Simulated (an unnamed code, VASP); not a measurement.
# Cross-check of CaCl2 (Hydrophilite) between VASP and the unnamed code

Aim: how closely do two programs agree when they are given the same cell, functional and k mesh?

Calculated with the unnamed code; plane waves, with VASP 6.6.1 beside it; single point at LDA.

The database entry behind the starting cell differs from later determinations by our own check (axes up to 0.7 % off later determinations), so it need not match the best structure at ambient conditions.

**1. Starting point**

The structure is orthorhombic, space group Pnnm (No. 58). The conventional cell has a = 6.240 Å, b = 6.430 Å, c = 4.200 Å, α = 90.00°, β = 90.00°, γ = 90.00°. Nearest to Ca lie 6 Cl at 2.70 to 2.77 Å. Nearest to Cl lie 3 Ca at 2.70 to 2.77 Å. Farther neighbours and most contacts between anions are not listed.

Structure file:

```cif
data_structure
_symmetry_space_group_name_H-M 'Pnnm'
_symmetry_Int_Tables_number 58
_cell_length_a 6.2400
_cell_length_b 6.4300
_cell_length_c 4.2000
_cell_angle_alpha 90.000
_cell_angle_beta 90.000
_cell_angle_gamma 90.000
_cell_volume 168.52
loop_
_atom_site_label
_atom_site_type_symbol
_atom_site_symmetry_multiplicity
_atom_site_Wyckoff_symbol
_atom_site_fract_x
_atom_site_fract_y
_atom_site_fract_z
_atom_site_occupancy
Ca1 Ca 2 a 0.50000 0.50000 0.50000 1
Cl1 Cl 4 g 0.22500 0.82500 0.50000 1
```

**2. VASP: single point, LDA**

A single point gives forces, pressure and levels at one fixed geometry, so differences don't come from the geometry; what else differs is listed under the comparison.

Lines of VASP's logs that name or quote its potential files are left out.

INCAR reads:

```
SYSTEM = CaCl2
PREC = Accurate
ENCUT = 400
EDIFF = 1E-07
NELM = 100
ISMEAR = 0
SIGMA = 0.01
LREAL = .FALSE.
ALGO = Normal
GGA = CA
NBANDS = 30
LORBIT = 11
LWAVE = .FALSE.
LCHARG = .FALSE.
KPAR = 4
```

POSCAR reads:

```
CaCl2
1.0
    6.2400000000      0.0000000000      0.0000000000
    0.0000000000      6.4300000000      0.0000000000
    0.0000000000      0.0000000000      4.2000000000
Ca Cl
2 4
Direct
    0.5000000000      0.5000000000      0.5000000000
    0.0000000000      0.0000000000      0.0000000000
    0.2250000000      0.8250000000      0.5000000000
    0.7750000000      0.1750000000      0.5000000000
    0.7250000000      0.6750000000      0.0000000000
    0.2750000000      0.3250000000      0.0000000000
```

KPOINTS reads:

```
Automatic mesh
0
Gamma
3 3 5
0 0 0
```

The projector-augmented-wave data sets are Ca_sv and Cl (PBE family, release 64).

The run is started by

```
> mpirun -np 4 vasp_std
```

Numbers of over 12 decimals in the logs are rounded to 6 here.

Output:

```text
[banner, memory and clock lines left out]
running    4 mpi-ranks, on    1 nodes
 distrk:  each k-point on    1 cores,    4 groups
 distr:  one band on    1 cores,    1 groups

 POSCAR found type information on POSCAR CaCl
 POSCAR found :  2 types and       6 ions
|                                                                             |
|               ----> ADVICE to this user running VASP <----                  |
|                                                                             |
|     You enforced a specific xc type in the INCAR file but a different       |
|     [... a line on the potential file left out ...]
|     I HOPE YOU KNOW WHAT YOU ARE DOING!                                     |
|                                                                             |

 LDA part: xc-table for (Slater(with rela. corr.)+CA(PZ))
 , standard interpolation
 POSCAR, INCAR and KPOINTS ok, starting setup
 FFT: planning ... GRIDC
 FFT: planning ... GRID_SOFT
 FFT: planning ... GRID
 WAVECAR not read
 entering main loop
       N       E                     dE             d eps       ncg     rms          rms(c)
DAV:   1     0.378825303671E+03    0.37883E+03   -0.19757E+04   736   0.119E+03
DAV:   2     0.124401721834E+01   -0.37758E+03   -0.36550E+03   974   0.321E+02
DAV:   3    -0.274176281512E+02   -0.28662E+02   -0.28573E+02  1044   0.855E+01
DAV:   4    -0.285450268548E+02   -0.11274E+01   -0.11259E+01  1200   0.164E+01
DAV:   5    -0.285793997116E+02   -0.34373E-01   -0.34365E-01  1056   0.209E+00    0.626E+00
DAV:   6    -0.281947279453E+02    0.38467E+00   -0.10252E+00   904   0.402E+00    0.379E+00
DAV:   7    -0.281561654778E+02    0.38562E-01   -0.28938E-01  1054   0.240E+00    0.137E+00
DAV:   8    -0.281560961502E+02    0.69328E-04   -0.35487E-02   992   0.105E+00    0.195E-01
DAV:   9    -0.281565319088E+02   -0.43576E-03   -0.32275E-03  1100   0.286E-01    0.974E-02
DAV:  10    -0.281567114866E+02   -0.17958E-03   -0.33681E-04  1072   0.831E-02    0.159E-02
DAV:  11    -0.281567167463E+02   -0.52597E-05   -0.30805E-05   956   0.343E-02    0.774E-03
DAV:  12    -0.281567175461E+02   -0.79982E-06   -0.42045E-06  1232   0.102E-02    0.320E-03
DAV:  13    -0.281567176886E+02   -0.14246E-06   -0.52935E-07   860   0.456E-03    0.110E-03
DAV:  14    -0.281567177356E+02   -0.47065E-07   -0.54419E-08   576   0.128E-03
   1 F= -.28156718E+02 E0= -.28156718E+02  d E =-.178703E-24
```

From OUTCAR (step 2):

```text
ion  position               nearest neighbor table
   1  0.500  0.500  0.500-   3 2.70   4 2.70   5 2.77   6 2.77   5 2.77   6 2.77
   2  0.000  0.000  0.000-   5 2.70   6 2.70   3 2.77   4 2.77   3 2.77   4 2.77
   3  0.225  0.825  0.500-   1 2.70   2 2.77   2 2.77
   4  0.775  0.175  0.500-   1 2.70   2 2.77   2 2.77
   5  0.725  0.675  0.000-   2 2.70   1 2.77   1 2.77
   6  0.275  0.325  0.000-   2 2.70   1 2.77   1 2.77

  LATTYP: Found a simple orthorhombic cell.
 ALAT       =     4.2000000000
 B/A-ratio  =     1.4857142857
 C/A-ratio  =     1.5309523810

 Subroutine GETGRP returns: Found  8 space group operations
 (whereof  4 operations were pure point group operations)

The static configuration has the point symmetry C_2h.
 The point group associated with its full space group is D_2h.

 Found     12 irreducible k-points:

   k-points           NKPTS =     12   k-points in BZ     NKDIM =     12   number of bands    NBANDS=     30

   dimension x,y,z NGX =    42 NGY =   42 NGZ =   28
   dimension x,y,z NGXF=    84 NGYF=   84 NGZF=   56

   ENCUT  =  400.0 eV  29.40 Ry    5.42 a.u.  10.18 10.49  6.85*2*pi/ulx,y,z

   NELECT =      48.0000    total number of electrons

 k-points in reciprocal lattice and weights: Automatic mesh
   0.00000000  0.00000000  0.00000000       0.022
   0.33333333  0.00000000  0.00000000       0.044
   0.00000000  0.33333333  0.00000000       0.044
   0.33333333  0.33333333  0.00000000       0.089
   0.00000000  0.00000000  0.20000000       0.044
   0.33333333  0.00000000  0.20000000       0.089
   0.00000000  0.33333333  0.20000000       0.089
   0.33333333  0.33333333  0.20000000       0.178
   0.00000000  0.00000000  0.40000000       0.044
   0.33333333  0.00000000  0.40000000       0.089
   0.00000000  0.33333333  0.40000000       0.089
   0.33333333  0.33333333  0.40000000       0.178

 average (electrostatic) potential at core
       1 -47.4671       2 -47.4671       3 -93.8850       4 -93.8850       5 -93.8850
       6 -93.8850

 E-fermi :  -0.6495

 k-point     1 :       0.0000    0.0000    0.0000
  band No.  band energies     occupation
    ...
     20      -1.8472      2.00000
     21      -1.1299      2.00000
     22      -0.8617      2.00000
     23      -0.8495      2.00000
     24      -0.7188      2.00000
     25       4.4008      0.00000
     26       4.4685      0.00000
     27       5.0350      0.00000
     28       5.3283      0.00000
     29       5.4501      0.00000
    ...

 k-point     2 :       0.3333    0.0000    0.0000
  band No.  band energies     occupation
    ...
     20      -1.6299      2.00000
     21      -1.4871      2.00000
     22      -1.2943      2.00000
     23      -0.9297      2.00000
     24      -0.7860      2.00000
     25       4.6975      0.00000
     26       4.8515      0.00000
     27       5.5310      0.00000
     28       5.5394      0.00000
     29       5.6709      0.00000
    ...

 k-point     3 :       0.0000    0.3333    0.0000
  band No.  band energies     occupation
    ...
     20      -1.6732      2.00000
     21      -1.4410      2.00000
     22      -1.3189      2.00000
     23      -0.9682      2.00000
     24      -0.9050      2.00000
     25       4.6763      0.00000
     26       4.8073      0.00000
     27       5.4218      0.00000
     28       5.6168      0.00000
     29       5.6558      0.00000
    ...

  Total       -2.4881137     -2.2279840     -3.5085150     -0.0000000      0.0000000      0.0000000
  in kB      -23.6557079    -21.1825282    -33.3571601     -0.0000000      0.0000000      0.0000000
  external PRESSURE =     -26.0651321 kB  Pullay stress =       0.0000000 kB

  energy-cutoff  :      400.00
  volume of cell :      168.52
      direct lattice vectors                 reciprocal lattice vectors
     6.240000000  0.000000000  0.000000000     0.160256410  0.000000000  0.000000000
     0.000000000  6.430000000  0.000000000     0.000000000  0.155520995  0.000000000
     0.000000000  0.000000000  4.200000000     0.000000000  0.000000000  0.238095238

 POSITION                                       TOTAL-FORCE (eV/Angst)
 -----------------------------------------------------------------------------------
      3.12000      3.21500      2.10000         0.000000      0.000000      0.000000
      0.00000      0.00000      0.00000         0.000000      0.000000      0.000000
      1.40400      5.30475      2.10000        -0.169501      0.128258     -0.000000
      4.83600      1.12525      2.10000         0.169501     -0.128258      0.000000
      4.52400      4.34025      0.00000        -0.169501     -0.128258     -0.000000
      1.71600      2.08975      0.00000         0.169501      0.128258      0.000000
 -----------------------------------------------------------------------------------
    total drift:                               -0.000000      0.000000     -0.000000

  FREE ENERGIE OF THE ION-ELECTRON SYSTEM (eV)
  ---------------------------------------------------
  free  energy   TOTEN  =       -28.1567177356 eV

  energy  without entropy=      -28.1567177356  energy(sigma->0) =      -28.15671774

 total charge
# of ion       s       p       d       tot
------------------------------------------
    1        2.026   5.846   0.218   8.091
    2        2.026   5.846   0.218   8.091
    3        1.574   3.521   0.000   5.095
    4        1.574   3.521   0.000   5.095
    5        1.574   3.521   0.000   5.095
    6        1.574   3.521   0.000   5.095
--------------------------------------------------
tot         10.347  25.777   0.437  36.561

[... 3 further parts left out ...]
```

The PAW data sets were made with PBE, though LDA sets exist; this is a small mismatch.

**3. The unnamed code: single point, LDA**

The unnamed code runs on its default PAW (the set named soft_2) files.

The same cell, functional (in two slightly different forms), mesh and smearing now go to the unnamed code, which takes its cutoff from its data sets.

input.yaml reads:

```yaml
crystal:
  lattice:
    - [6.24, 0.0, 0.0]
    - [0.0, 6.43, 0.0]
    - [0.0, 0.0, 4.2]
  atoms:
    - { symbol: Ca, position: [0.5, 0.5, 0.5] }
    - { symbol: Ca, position: [0.0, 0.0, 0.0] }
    - { symbol: Cl, position: [0.225, 0.825, 0.5] }
    - { symbol: Cl, position: [0.775, 0.175, 0.5] }
    - { symbol: Cl, position: [0.725, 0.675, 0.0] }
    - { symbol: Cl, position: [0.275, 0.325, 0.0] }
hamiltonian:
  xc: lda
  pseudopotentials: { kind: paw }
kpoints:
  mp_grid: { grid: [3, 3, 5] }
scf:
  occupations: { method: gaussian, width: 0.01 }
  n_extra_bands: 5
output:
  forces: true
  stress: true
  eigenvalues: true
```

The run is started by

```
> dft run input.yaml --threads 4 --pin off --max-ram 9216MiB --backend cpu --events-out ev --progress --plain --runs-dir out
```

Output:

```text
scf.n_extra_bands = 5 over 24 filled bands (N_el = 48.0): the run solves 29 bands
Engine: dft, aarch64-unknown-linux-gnu
Pseudopotentials: kind: paw
Pseudopotential: Ca, paw, valence charge 10, recommended cutoff 420 eV (normal), Ca.paw
Pseudopotential: Cl, paw, valence charge 7, recommended cutoff 420 eV (normal), Cl.paw
Functional definition: SPW92
  exchange = slater_x
  correlation = pw_c
Crystal: 6 atoms, lattice volume = 168.517 Å³
Basis set: ecut = 420 eV, 3295 PW (Γ)
Bands: 29, of which v1, the nominal top of the filled ones, is band 24 counted from 1 (23 counted from 0)
Symmetry: 8 space group operations
Space group: Pnnm (ITA 58), of the structure as read, at distance tolerance 5.5e-5 Å
k-points: 12 of 45
Non-local potential: Ca, projectors of the file, l = 0: 3, l = 1: 2, l = 2: 2
Non-local potential: Cl, projectors of the file, l = 0: 2, l = 1: 2, l = 2: 2
PAW form: soft (Blöchl's): semilocal exchange-correlation on the pseudo side does not see the compensation charge
PAW frozen core: Ca, regenerated for the run's functional, and the local potential with it (the file was generated under x = pbe(κ = 0.804, μ = 0.219515), c = pbe(β = 0.066725))
PAW frozen core: Cl, regenerated for the run's functional, and the local potential with it (the file was generated under x = pbe(κ = 0.804, μ = 0.219515), c = pbe(β = 0.066725))
PAW one-centre angular grid: Ca, 110 points (default); XC on 64 Gauss nodes
PAW one-centre angular grid: Cl, 110 points (default); XC on 64 Gauss nodes
Initial density: superposition of atomic densities (neutral atoms: chi_scale 0, normalization atom), corrected by the library's trained network
Initial wavefunctions: pseudopotential atomic-orbital guess
Functional: x = slater, c = lda
SCF iter   1: F=—  HF=-7735.919214 eV  |F-HF|=—  |Δ(HF+E_count)|=         —  Δρ=6.13e-3  dr2=6.95e-2  ethr=1.77e-3  ⟨swp⟩=10.6  Hψ=2037  notcnv=0
preconditioner: auto → Resta (q_TF=auto, 2.213 Å⁻¹)  ε∞=2.8  [insulator: Δε(μ)=4.972 eV  Ē_g=14.180 eV  σ=0.010 eV  W_gap=1.00  n_scr=34 (ndim 8)  ℏωp=19.0 eV  f_vac=0.075  D(μ)=0.00/eV (n_scr^D=0)  ε∞_Penn≈2.8]
SCF iter   2: F=—  HF=-7735.900965 eV  |F-HF|=—  |Δ(HF+E_count)|=   1.82e-2  Δρ=3.11e-3  dr2=1.35e-2  ethr=1.45e-4  ⟨swp⟩=2.1  Hψ=627  notcnv=0  defer=7
SCF iter   3: F=—  HF=-7735.897420 eV  |F-HF|=—  |Δ(HF+E_count)|=   3.55e-3  Δρ=5.58e-4  dr2=3.95e-4  ethr=2.82e-5  ⟨swp⟩=2.7  Hψ=537  notcnv=0  defer=13
SCF iter   4: F=—  HF=-7735.897448 eV  |F-HF|=—  |Δ(HF+E_count)|=   2.86e-5  Δρ=8.12e-5  dr2=1.24e-5  ethr=8.23e-7  ⟨swp⟩=1.1  Hψ=337  notcnv=0  defer=12
SCF iter   5: F=—  HF=-7735.897458 eV  |F-HF|=—  |Δ(HF+E_count)|=   1.00e-5  Δρ=1.94e-5  dr2=8.69e-7  ethr=2.59e-8  ⟨swp⟩=2.0  Hψ=522  notcnv=0  defer=12
SCF iter   6: F=-7735.897458 eV  HF=-7735.897458 eV  |F-HF|=1.10e-8  |Δ(HF+E_count)|=   1.83e-7  Δρ=3.91e-6  dr2=3.74e-8  ethr=2.08e-10  ⟨swp⟩=10.4  Hψ=1619  notcnv=0
SCF 1 converged in 6 iterations: F = -7735.897458 eV  dr2 = 3.74e-8
  greatest PAW one-centre occupation: 0.996 electrons in one spin orbital (limit 2), on the Ca atom at site 1 (counted from 0), in its partial waves of l = 0
SCF converged after 6 iterations
Free energy (F): -7735.897458 eV
Harris-Foulkes:  -7735.897458 eV  (|F-HF|=1.10e-8)
Internal energy: -7735.897458 eV  (E = F + TS)
E sigma→0 (E₀):  -7735.897458 eV
Fermi energy:    4.028607 eV
--- Per-component energies (eV) ---
  E_band       = -442.604625
  E_kinetic    = 1197.955406
  E_local      = -2799.320773  (includes V_loc(G=0)·N_el)
  E_nonlocal   = 254.152584
  E_hartree    = 927.628379
  E_xc         = -694.183953
  E_vxc        = -825.972243  (∫ρ·V_xc dr)
  E_paw        = -4133.498690  (= ΣΔE_a)
  E_vpaw       = -124.680048  (= ΣTr[D̂ρ^β])
  E_aug_tail   = 0.000385  (compensation charges beyond the density's cutoff)
  E_ewald      = -2489.959095
  E_core_change = 1.328298  (= ΣΔE_core)
  E_smearing   = -0.000000  (= −TS)
  E_closure    = 0.000000  (closes the sum)
  Σ components = -7735.897458   (vs F -7735.897458, Δ=0.00e0)
--- Forces (eV/Å), atoms counted from 1 ---
  atom   1  Ca     0.00000000     0.00000000     0.00000000
  atom   2  Ca     0.00000000     0.00000000     0.00000000
  atom   3  Cl    -0.17449042     0.12681261     0.00000000
  atom   4  Cl     0.17449042    -0.12681261     0.00000000
  atom   5  Cl    -0.17449042    -0.12681261     0.00000000
  atom   6  Cl     0.17449042     0.12681261     0.00000000
  max |Σ_I F_I| component: 0.00e0 eV/Å
--- Stress (GPa, compression-positive) ---
       -2.486053       0.000000       0.000000
        0.000000      -2.248990       0.000000
        0.000000       0.000000      -3.471828
  P = ⅓ Tr σ = -2.7356 GPa (-27.356 kbar)
--- Band table (eV; the first three rows and the last of 12) ---
  k-point 0: bands = [... 20 lower, 1.0557, 1.3261, 1.3381, 1.4735, 6.5837, 6.6531, 7.2150, 7.5115, ... 1 higher]
  k-point 1: bands = [... 20 lower, 0.5564, 1.1701, 1.1930, 1.3257, 7.0237, 7.3625, 7.4011, 7.4945, ... 1 higher]
  k-point 2: bands = [... 20 lower, 0.4703, 0.8893, 0.9521, 0.9651, 7.5020, 7.5963, 7.6666, 7.6756, ... 1 higher]
  k-point 11: bands = [... 20 lower, 0.8197, 1.0123, 1.0724, 1.1810, 7.1444, 7.3630, 7.5743, 7.9539, ... 1 higher]
```

It took 0.86 s on 4 threads of Arm Neoverse V2, shared host; peak memory 0.42 GiB; 3 s of CPU time.

The column dr2 measures how far the density is from self-consistency, as an energy; F and HF (Harris–Foulkes) agree once it is small.

The run ends at a pressure of -2.74 GPa, with forces up to 0.22 eV/Å.

**4. Differences**

Known differences besides the potentials themselves: the two LDA forms differ slightly; the cutoff is 420 eV in the unnamed code and 400 eV in VASP; the unnamed code makes its cores anew for this functional, VASP keeps those of its PBE data sets; VASP's log shows a relativistic correction to its local exchange, the unnamed code's none. Total energies have different zeros and are not compared.

Both answers:

```tsv
quantity	unnamed code	VASP	difference
pressure (GPa)	-2.74	-2.61	-0.13
gap on the k mesh (eV)	5.110	5.120	-0.009
```

Forces (eV/Å; atoms numbered as in POSCAR):

```tsv
atom	unnamed code x, y, z	VASP x, y, z
Ca1	0.000, 0.000, 0.000	0.000, 0.000, 0.000
Ca2	0.000, 0.000, 0.000	0.000, 0.000, 0.000
Cl3	-0.174, 0.127, 0.000	-0.170, 0.128, 0.000
Cl4	0.174, -0.127, 0.000	0.170, -0.128, 0.000
Cl5	-0.174, -0.127, 0.000	-0.170, -0.128, 0.000
Cl6	0.174, 0.127, 0.000	0.170, 0.128, 0.000
```

The forces differ by 2.4 meV/Å r.m.s., which is 2.4 % of the r.m.s. force of 0.10 eV/Å (both taken over all components). A gap on the mesh is an upper bound, since the band edges may lie between its points.

**5. Outcome**

```
r.m.s. force difference (single point, LDA) : 2.4 meV/Å
```

What this shows: The r.m.s. force difference is 2.4 meV/Å (single point, LDA), within the 12 meV/Å picked in this series as the mark of a large difference. Such differences can come from data sets, numerical settings and the points named under the comparisons, not from the functional's error against experiment.

[Lines on the potential files, build, host, timing and source positions are cut from VASP's logs without a mark.]

[Logs are printed without paths, hosts, clocks, repeated set-up lines and the standing remarks that a program may print on its own settings, such as how far it seeks lower states.]

[Hosts, paths, dates, database ids (printed as entryN), source tags and the programs' standing remarks are cut or masked in the printed files.]

[VASP's PBE data sets in a run with another functional are called a small mismatch above; for pressures it isn't always small: they can move by 1 GPa and more.]
